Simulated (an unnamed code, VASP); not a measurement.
# C (Graphite) in two plane-wave programs, part 2 of 2

Wanted: the spread between two codes on one cell, functional and k mesh. The cell is taken from a series of runs on this material, whose earlier steps may have relaxed, scaled, displaced or heated it; both programs get it as it stands.

VASP 6.6.1 and the unnamed code.

So far: The starting structure; VASP: zone-centre phonons, PBEsol.

### 3. The unnamed code: zone-centre phonons, PBEsol

Level of this step: the unnamed code beside VASP: Kohn-Sham DFT, plane waves, PBEsol (unnamed code).

The unnamed code runs on its default PAW (the set named soft_2) files.

The same cell, functional, mesh and smearing now go to the unnamed code, which takes its cutoff from its data sets.

input.yaml

```yaml
crystal:
  lattice:
    - [2.456, 0.0, 0.0]
    - [-1.228, 2.1269583917, 0.0]
    - [0.0, 0.0, 6.696]
  atoms:
    - { symbol: C, position: [0.0, 0.0, 0.75] }
    - { symbol: C, position: [0.0, 0.0, 0.25] }
    - { symbol: C, position: [0.3333333333, 0.6666666667, 0.75] }
    - { symbol: C, position: [0.6666666667, 0.3333333333, 0.25] }
kpoints:
  mp_grid: { grid: [24, 24, 8] }
hamiltonian:
  xc: pbesol
scf:
  occupations: { method: methfessel_paxton, width: 0.2 }
output:
  eigenvalues: true
phonons:
  method: dfpt
```

Started as:

```
$ dft run input.yaml --threads 8 --pin off --max-ram 14336MiB --backend cpu --events-out ev --progress --plain --runs-dir out
```

Numbers of over 12 decimals in the logs are rounded to 6 here.

What it wrote:

```text
zone centre: on kpoints.mp_grid the ground state, and the responses unless they are solved on pairs of k-points, stand on 785 of the mesh's 4608 k-points, reduced under 4 symmetry operations, with k and −k counted as one. Each operation leaves every solved displacement unchanged or reverses it
Engine: dft, aarch64-unknown-linux-gnu
Pseudopotentials: kind: paw
Pseudopotential: C, paw, valence charge 4, recommended cutoff 420 eV (normal), C.paw
Functional definition: PBEsol
  exchange = pbesol_x
  correlation = pbesol_c
Crystal: 4 atoms, lattice volume = 34.979 Å³
Basis set: ecut = 420 eV, 653 PW (Γ), exchange–correlation on 36×36×96 points (8 copies of the dense FFT grid, shifted against one another)
Bands: 12, of which v1, the nominal top of the filled ones, is band 8 counted from 1 (7 counted from 0)
Symmetry: 24 space group operations
k-points: 785 of 4608 (irreducible under 4 space group operations, time reversal used)
Non-local potential: C, projectors of the file, l = 0: 2, l = 1: 2, l = 2: 1
PAW form: soft (Blöchl's): semilocal exchange-correlation on the pseudo side does not see the compensation charge
PAW frozen core: C, regenerated for the run's functional, and the local potential with it (the file was generated under x = pbe(κ = 0.804, μ = 0.219515), c = pbe(β = 0.066725))
PAW one-centre angular grid: C, 110 points (default); XC on 64 Gauss nodes
Initial density: superposition of atomic densities (neutral atoms: chi_scale 0, normalization atom), corrected by the library's trained network
Initial wavefunctions: pseudopotential atomic-orbital guess
Functional: x = pbesol(κ = 0.804, μ = 0.123457), c = pbesol(β = 0.046)
SCF iter   1: F=—  HF=-986.752450 eV  |F-HF|=—  |Δ(HF+E_count)|=         —  Δρ=3.51e-3  dr2=2.87e-3  ethr=1.77e-3  ⟨swp⟩=4.8  Hψ=49757  notcnv=0
preconditioner: auto → none  [metal: Δε(μ)=0.013 eV  Ē_g=15.720 eV  σ=0.200 eV  W_gap=0.05  n_scr=4 (ndim 8)  ℏωp=25.1 eV  f_vac=0.000  D(μ)=0.06/eV (n_scr^D=0)  sad-step TF]
SCF iter   2: F=—  HF=-986.752796 eV  |F-HF|=—  |Δ(HF+E_count)|=   3.45e-4  S|Δr|=    0.00e0  Δρ=2.00e-3  dr2=1.09e-3  ethr=1.80e-5  ⟨swp⟩=2.0  Hψ=19793  notcnv=0
SCF iter   3: F=—  HF=-986.752880 eV  |F-HF|=—  |Δ(HF+E_count)|=   8.40e-5  S|Δr|=    0.00e0  Δρ=2.13e-4  dr2=1.22e-5  ethr=6.83e-6  ⟨swp⟩=2.9  Hψ=16033  notcnv=0
SCF iter   4: F=—  HF=-986.752886 eV  |F-HF|=—  |Δ(HF+E_count)|=   6.24e-6  S|Δr|=    0.00e0  Δρ=4.88e-5  dr2=5.44e-7  ethr=7.60e-8  ⟨swp⟩=2.0  Hψ=15587  notcnv=0
SCF iter   5: F=—  HF=-986.752887 eV  |F-HF|=—  |Δ(HF+E_count)|=   1.06e-6  S|Δr|=    0.00e0  Δρ=1.22e-5  dr2=2.29e-8  ethr=3.40e-9  ⟨swp⟩=2.3  Hψ=15169  notcnv=0
SCF iter   6: F=—  HF=-986.752887 eV  |F-HF|=—  |Δ(HF+E_count)|=   2.19e-9  S|Δr|=    0.00e0  Δρ=3.09e-6  dr2=1.59e-9  ethr=1.43e-10  ⟨swp⟩=2.6  Hψ=15955  notcnv=0
SCF iter   7: F=—  HF=-986.752887 eV  |F-HF|=—  |Δ(HF+E_count)|=  3.87e-12  S|Δr|=    0.00e0  Δρ=7.38e-7  dr2=6.37e-11  ethr=9.95e-12  ⟨swp⟩=2.4  Hψ=15633  notcnv=0
SCF iter   8: F=-986.752887 eV  HF=-986.752887 eV  |F-HF|=0.00e0  |Δ(HF+E_count)|=  7.05e-12  S|Δr|=    0.00e0  Δρ=2.41e-8  dr2=9.18e-14  ethr=1.00e-12  ⟨swp⟩=6.1  Hψ=42315  notcnv=0
SCF 1 converged in 8 iterations: F = -986.752887 eV  dr2 = 9.18e-14
  greatest PAW one-centre occupation: 0.674 electrons in one spin orbital (limit 2), on the C atom at site 1 (counted from 0), in its partial waves of l = 0
DFPT response loops at Γ: preconditioner auto → Kerker (q_TF=auto, 2.395 Å⁻¹) (partly filled bands, converged f_vac=0.000); β = 1.00, the filter's whole step (`scf.mixing.beta` (0.50) is not read by the response loops under this deck's `scf.mixing.preconditioner`; to damp them name `kerker` or `kerker_dos`, under which they read `scf.mixing.beta`, and type it under 1.00, their step now; both keys bind the ground state too); Broyden in place of MSR1
SCF converged after 8 iterations
Stability not checked: this state was not tested for a lower state beside it, because cold or Methfessel-Paxton smearing, or corrected tetrahedra, fill the levels in a way that the test cannot read (fill_not_monotonic; see scf.lower_state_search)
Free energy (F): -986.752887 eV
Harris-Foulkes:  -986.752887 eV  (|F-HF|=0.00e0)
Internal energy: -986.752665 eV  (E = F + TS)
E sigma→0 (E₀):  -986.752832 eV
Entropy (-TS):   -0.000222 eV (-0.055 meV/atom)
Fermi energy:    6.989159 eV
--- Per-component energies (eV) ---
  E_band       = -34.289518
  E_kinetic    = 363.817511
  E_local      = -609.933155  (includes V_loc(G=0)·N_el)
  E_nonlocal   = 109.791893
  E_hartree    = 183.384801
  E_xc         = -190.572447
  E_vxc        = -236.879026  (∫ρ·V_xc dr)
  E_paw        = -381.964623  (= ΣΔE_a)
  E_vpaw       = -27.856373  (= ΣTr[D̂ρ^β])
  E_aug_tail   = 0.000035  (compensation charges beyond the density's cutoff)
  E_ewald      = -461.361081
  E_core_change = 0.084402  (= ΣΔE_core)
  E_smearing   = -0.000222  (= −TS)
  E_closure    = 0.000000  (closes the sum)
  Σ components = -986.752887   (vs F -986.752887, Δ=0.00e0)
--- Band table (eV; the first three rows and the last of 785) ---
  k-point 0: bands = [... 4 lower, 4.0265, 4.0265, 4.0449, 4.0449, 11.0302, 15.3873, 15.3873, 15.4409]
  k-point 1: bands = [... 4 lower, 4.0272, 4.0272, 4.0441, 4.0441, 11.2267, 15.3893, 15.3893, 15.4378]
  k-point 2: bands = [... 4 lower, 4.0294, 4.0294, 4.0423, 4.0423, 11.7879, 15.3951, 15.3951, 15.4316]
  k-point 784: bands = [... 4 lower, -2.0021, -2.0021, 4.2144, 4.2144, 9.8492, 9.8492, 17.3494, 17.3494]
--- Phonons (Γ-DFPT): 4 representative perturbations + reference, on 785 of 4608 k-points (Σ response iterations 12) ---
  k mesh reduced under 4 symmetry operations, with k and −k counted as one. Each operation leaves every solved displacement unchanged or reverses it
  ASR residual: 2.138e-5 → 0.000e0 eV/Å²; symmetrization residual: 1.579e-7 eV/Å²
  ASR residual per site (eV/Å²): 2.14e-5 2.14e-5 1.71e-5 1.71e-5
  Γ frequencies (cm⁻¹): 0.00 0.00 0.00 40.45 40.45 111.73 867.28 871.87 1583.36 1583.36 1587.50 1587.50
  non-analytic LO–TO correction: not included (Born effective charges unavailable; polar crystals: no LO–TO splitting at Γ)
```

The job ended after 68 s (8 threads of Arm Neoverse N1, overloaded host; peak memory 1.3 GiB).

### 4. Differences

Known differences besides the potentials themselves: the cutoff is 420 eV in the unnamed code and 600 eV in VASP; the unnamed code makes its cores anew for this functional, VASP keeps those of its PBE data sets. Total energies have different zeros and are not compared.

Both answers:

```csv
quantity,unnamed code,VASP,difference
optical mode 1 to 2 (cm⁻¹),40.5,41.4,-1.0
optical mode 3 (cm⁻¹),111.7,113.0,-1.14 %
optical mode 4 (cm⁻¹),867.3,865.5,+0.21 %
optical mode 5 (cm⁻¹),871.9,870.2,+0.19 %
optical mode 6 to 7 (cm⁻¹),1583.4,1587.4,-0.25 %
optical mode 8 to 9 (cm⁻¹),1587.5,1591.2,-0.23 %
```

Modes are paired by rising frequency, not by their patterns, so a pair may set unlike modes beside each other; they are those without the splitting of longitudinal modes.

### 5. Outcome

* r.m.s. difference of the optical zone-centre modes, each program's sorted by frequency (zone-centre phonons, PBEsol): 2.8 cm⁻¹
* difference in optical mode 3 (zone-centre phonons, PBEsol): -1.1 %

**Reading.** The r.m.s. difference of the optical zone-centre modes, each program's sorted by frequency is 2.8 cm⁻¹ (zone-centre phonons, PBEsol). Among the rows given in per cent, the largest difference of the zone-centre phonons, PBEsol pair is in optical mode 3, -1.1 %. How closely two codes agree says nothing of how well the functional describes the real material.

[Lines on the potential files, build, host, timing and source positions are cut from VASP's logs without a mark.]

[Logs are printed without paths, hosts, clocks, repeated set-up lines and the standing remarks that a program may print on its own settings, such as how far it seeks lower states.]

[Hosts, paths, dates, database ids (printed as entryN), source tags and the programs' standing remarks are cut or masked in the printed files.]

[VASP runs that did not converge can be left out without a line of their own.]
